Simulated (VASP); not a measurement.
A run of VASP 6.6.1:

INCAR

```
SYSTEM = NaSr3
PREC = Accurate
ENCUT = 520
EDIFF = 1E-6
ISMEAR = 0
SIGMA = 0.1
LREAL = .FALSE.
LASPH = .TRUE.
NELM = 100
ALGO = Fast
ISIF = 2
LWAVE = .FALSE.
LCHARG = .FALSE.
GGA = PS
NBANDS = 26
```

The input KPOINTS:

```
regular mesh
0
G
  8 8 8
  0 0 0
```

The input POSCAR:

```
NaSr3
1.0
    0.0000000000      4.9884541933      4.9884541933
    4.9884541933      0.0000000000      4.9884541933
    4.9884541933      4.9884541933      0.0000000000
Na Sr
1 3
Direct
    0.0000000000      0.0000000000      0.0000000000
    0.2500000000      0.2500000000      0.2500000000
    0.7500000000      0.7500000000      0.7500000000
    0.5000000000      0.5000000000      0.5000000000
```

Potentials or basis: VASP PAW PBE potentials, release 64 (Na_pv, Sr_sv).

Run with:

```console
$ cat potpaw_PBE.64/Na_pv/POTCAR potpaw_PBE.64/Sr_sv/POTCAR > POTCAR
$ mpirun -np 1 vasp_std > vasp.out
```

Hardware: 1 thread of Intel(R) Xeon(R) 6975P-C (Granite Rapids), with other jobs on the host.

Estimate the wall time of this run.

It took 3.7 min on 1 thread of Intel(R) Xeon(R) 6975P-C (Granite Rapids), with other jobs on the host, peak memory 0.49 GiB. Counts: scf iterations 20, k points 29.
